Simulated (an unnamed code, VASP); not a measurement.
# AlP: VASP beside the unnamed code, part 3 of 3

Aim: how closely do two programs agree when they are given the same cell, functional and k mesh? The cell is taken from a series of VASP runs on this material, whose earlier steps may have relaxed, scaled or displaced it; both programs get it as it stands.

VASP 6.6.1 and the unnamed code.

So far: The structure; the unnamed code: zone-centre phonons, RPBE; VASP: zone-centre phonons, RPBE; Side by side; Other set-ups.

### 6. VASP: relaxation of cell and atoms, HSE06

Level of this step: HSE06; plane waves and PAW (P, Al) (VASP).

The relaxed volume is the usual yardstick between codes: its relative difference is about their pressure difference at one cell divided by the bulk modulus. The cell compared in this pair holds 40.98 Å³, against 42.47 Å³ for the pair before.

The run reads the wave functions of an earlier VASP run, which isn't shown here.

INCAR

```
SYSTEM = AlP
PREC = Accurate
ENCUT = 450
EDIFF = 1E-07
NELM = 100
ISMEAR = 0
SIGMA = 0.03
LREAL = .FALSE.
ALGO = Normal
LHFCALC = .TRUE.
AEXX = 0.25
GGA = PE
HFSCREEN = 0.2
LASPH = .TRUE.
NBANDS = 10
PRECFOCK = Fast
LORBIT = 11
LWAVE = .FALSE.
LCHARG = .FALSE.
KPAR = 8
IBRION = 2
NSW = 50
ISIF = 3
EDIFFG = -0.002
```

POSCAR

```
AlP
1.0
    0.0000000000      2.7364837130      2.7364837130
    2.7364837130      0.0000000000      2.7364837130
    2.7364837130      2.7364837130      0.0000000000
P Al
1 1
Direct
    0.2500000000      0.2500000000      0.2500000000
    0.0000000000      0.0000000000      0.0000000000
```

KPOINTS

```
Automatic mesh
0
Gamma
7 7 7
0 0 0
```

Potentials, in the order of the species: P and Al (PBE family, release 64).

Started as:

```bash
> mpirun -np 8 vasp_std
```

Numbers of over 12 decimals in the logs are rounded to 6 here.

The program printed:

```text
[banner, memory and clock lines left out]
running    8 mpi-ranks, on    1 nodes
[...]
[... a notice as in an earlier step ...]

 LDA part: xc-table for (Slater+PW92), standard interpolation
 found WAVECAR, reading the header
 POSCAR, INCAR and KPOINTS ok, starting setup
[...]
reading WAVECAR
 the WAVECAR file was read successfully
 initial charge from wavefunction
 entering main loop
       N       E                     dE             d eps       ncg     rms          rms(c)
DAV:   1    -0.120315868687E+02   -0.12032E+02   -0.61861E-01   522   0.406E+00    0.888E+00
DAV:   2    -0.120353151437E+02   -0.37283E-02   -0.11083E-02   452   0.678E-01    0.571E+00
DAV:   3    -0.120343682867E+02    0.94686E-03   -0.84151E-04   480   0.161E-01    0.343E+00
DAV:   4    -0.120340849142E+02    0.28337E-03   -0.26385E-04   464   0.795E-02    0.204E+00
[...]
DAV:   8    -0.120339596933E+02    0.20410E-05   -0.17539E-06   442   0.836E-03    0.225E-01
[...]
DAV:   4    -0.120339721889E+02    0.91826E-06   -0.67460E-06   440   0.124E-02    0.818E-03
DAV:   5    -0.120339720441E+02    0.14488E-06   -0.65603E-07   464   0.408E-03    0.437E-03
DAV:   6    -0.120339720640E+02   -0.19941E-07   -0.13235E-07   250   0.180E-03
   2 F= -.12033972E+02 E0= -.12033972E+02  d E =-.126812E-04
 trial-energy change:   -0.000013  1 .order   -0.000011   -0.000064    0.000041
 step:   0.6250(harm=  0.6090)  dis= 0.00000  next Energy=   -12.033980 (dE=-0.203E-04)
[...]
N       E                     dE             d eps       ncg     rms          rms(c)
DAV:   1    -0.120339863616E+02   -0.14318E-04   -0.17567E-04   410   0.692E-02    0.183E-02
DAV:   2    -0.120339825064E+02    0.38552E-05   -0.49119E-06   434   0.126E-02    0.149E-02
DAV:   3    -0.120339808711E+02    0.16353E-05   -0.44818E-06   440   0.934E-03    0.605E-03
DAV:   4    -0.120339806335E+02    0.23756E-06   -0.93997E-07   432   0.459E-03    0.134E-03
DAV:   5    -0.120339804792E+02    0.15431E-06   -0.77368E-08   208   0.145E-03    0.120E-03
DAV:   6    -0.120339803822E+02    0.96982E-07   -0.23473E-08   200   0.859E-04
   3 F= -.12033980E+02 E0= -.12033980E+02  d E =-.209994E-04
[...]
reached required accuracy - stopping structural energy minimisation
```

From OUTCAR (step 6):

```text
  Total        0.0015679      0.0015679      0.0015679     -0.0000000      0.0000000      0.0000000
  in kB        0.0613779      0.0613779      0.0613779     -0.0000000      0.0000000      0.0000000
  external PRESSURE =       0.0613779 kB  Pullay stress =       0.0000000 kB

 POSITION                                       TOTAL-FORCE (eV/Angst)
 -----------------------------------------------------------------------------------
      1.36763      1.36763      1.36763         0.000000     -0.000000      0.000000
      0.00000      0.00000      0.00000        -0.000000      0.000000     -0.000000
 -----------------------------------------------------------------------------------
    total drift:                               -0.000000     -0.000001     -0.000001

  FREE ENERGIE OF THE ION-ELECTRON SYSTEM (eV)
  ---------------------------------------------------
  free  energy   TOTEN  =       -12.0339803822 eV

  energy  without entropy=      -12.0339803822  energy(sigma->0) =      -12.03398038

 reached required accuracy - stopping structural energy minimisation

[... 3 further parts left out ...]
[key lines of the parts left out:]
E-fermi :   4.1655
```

### 7. The unnamed code: relaxation of cell and atoms, HSE06

The same cell, functional, mesh and smearing now go to the unnamed code, which takes its cutoff from its data sets.

The cell is taken from a series of VASP runs on this material, whose earlier steps may have relaxed, scaled or displaced it; both programs get it as it stands.

input.yaml

```yaml
crystal:
  lattice:
    - [0.0, 2.736483713, 2.736483713]
    - [2.736483713, 0.0, 2.736483713]
    - [2.736483713, 2.736483713, 0.0]
  atoms:
    - { symbol: P, position: [0.25, 0.25, 0.25] }
    - { symbol: Al, position: [0.0, 0.0, 0.0] }
hamiltonian:
  xc: { exchange: pbe, correlation: pbe, exx: { coeff: 0.25, omega: 0.2 } }
  pseudopotentials: { kind: paw }
kpoints:
  mp_grid: { grid: [7, 7, 7] }
scf:
  occupations: { method: gaussian, width: 0.03 }
relax:
  f_tol: 0.01
  max_steps: 60
  cell: { stress_tol: 0.05 }
output:
  forces: true
  stress: true
```

Started as:

```bash
> dft run input.yaml --threads 4 --pin off --max-ram 9216MiB --backend cpu --events-out ev --progress --plain --runs-dir out
```

The program printed:

```text
[...]
Crystal: 2 atoms, lattice volume = 40.983 Å³
Basis set: ecut = 420 eV, 821 PW (Γ), exchange–correlation on 54×54×54 points (8 copies of the dense FFT grid, shifted against one another)
Bands: 8, of which v1, the nominal top of the filled ones, is band 4 counted from 1 (3 counted from 0)
Symmetry: 24 space group operations
[...]
k-points: 20 of 343 (time reversal used)
[...]
--- Relaxed structure (2 steps of the walk, 2 accepted, 1 SCFs on fresh bases) ---
  F+E_penalty+E_count = -1295.44831568 eV   max|allowed force component| = 7.286e-17 eV/Å   (the final SCF, on the basis selected at the relaxed cell)
  cell:  # Å, volume = 41.0292 Å³
    - [0, 2.737501, 2.737501]
    - [2.737501, 0, 2.737501]
    - [2.737501, 2.737501, 0]
  atoms:
    - { symbol: P, position: [0.250000, 0.250000, 0.250000] }
    - { symbol: Al, position: [0, 0, 0] }
[key lines of the parts left out:]
Free energy (F): -1295.448316 eV
Fermi energy:    5.701106 eV
P = ⅓ Tr σ = 0.0272 GPa (0.272 kbar)
```

Elapsed: 29 s, on 4 threads of Arm Neoverse V1, shared host; peak memory 1.3 GiB; 1.7 min of CPU time.

### 8. Comparison

What differs besides the data sets and the points named for the pairs above, as far as they apply: exact exchange at q = 0 is treated differently, which shows on coarse meshes; VASP keeps PBE cores, the unnamed code makes them for the functional; both relaxations stop at a tolerance, which leaves soft axes loose, and VASP keeps its plane-wave basis; the unnamed code adds a Pulay correction to the stress that steers its cell, VASP none; VASP takes a coarser grid for exact exchange (PRECFOCK = Fast). Total energies have different zeros and are not compared.

The two programs side by side:

| quantity | unnamed code | VASP | difference |
| --- | --- | --- | --- |
| volume (Å³) | 41.03 | 40.93 | +0.25 % |
| edge a after relaxation, in the typed setting (Å) | 3.871 | 3.868 | +0.08 % |

The walks stopped with 0.03 GPa left in the unnamed code and 0.01 GPa in VASP; each walk ends within a tolerance, so the volume difference is uncertain by about these residues over the bulk modulus, most in soft cells.

### 9. Outcome

```
r.m.s. difference of the optical zone-centre modes, each program's sorted by frequency (zone-centre phonons, RPBE) : 1.7 cm⁻¹
difference in volume (relaxation of cell and atoms, HSE06)                                                         : 0.25 %
```

In words: The difference in volume is 0.25 % (relaxation of cell and atoms, HSE06), within the 1.2 % picked in this series as the mark of a large difference, as far as the stopping tolerances let one tell. For zone-centre phonons, RPBE, no further run moves any of the tabulated differences by more than a quarter of its size. How closely two codes agree says nothing of how well the functional describes the real material.

[Lines on the potential files, build, host, timing and source positions are cut from VASP's logs without a mark.]

[Logs are printed without paths, hosts, clocks, repeated set-up lines and the standing remarks that a program may print on its own settings, such as how far it seeks lower states.]

[Hosts, paths, dates, database ids (printed as entryN), source tags and the programs' standing remarks are cut or masked in the printed files.]
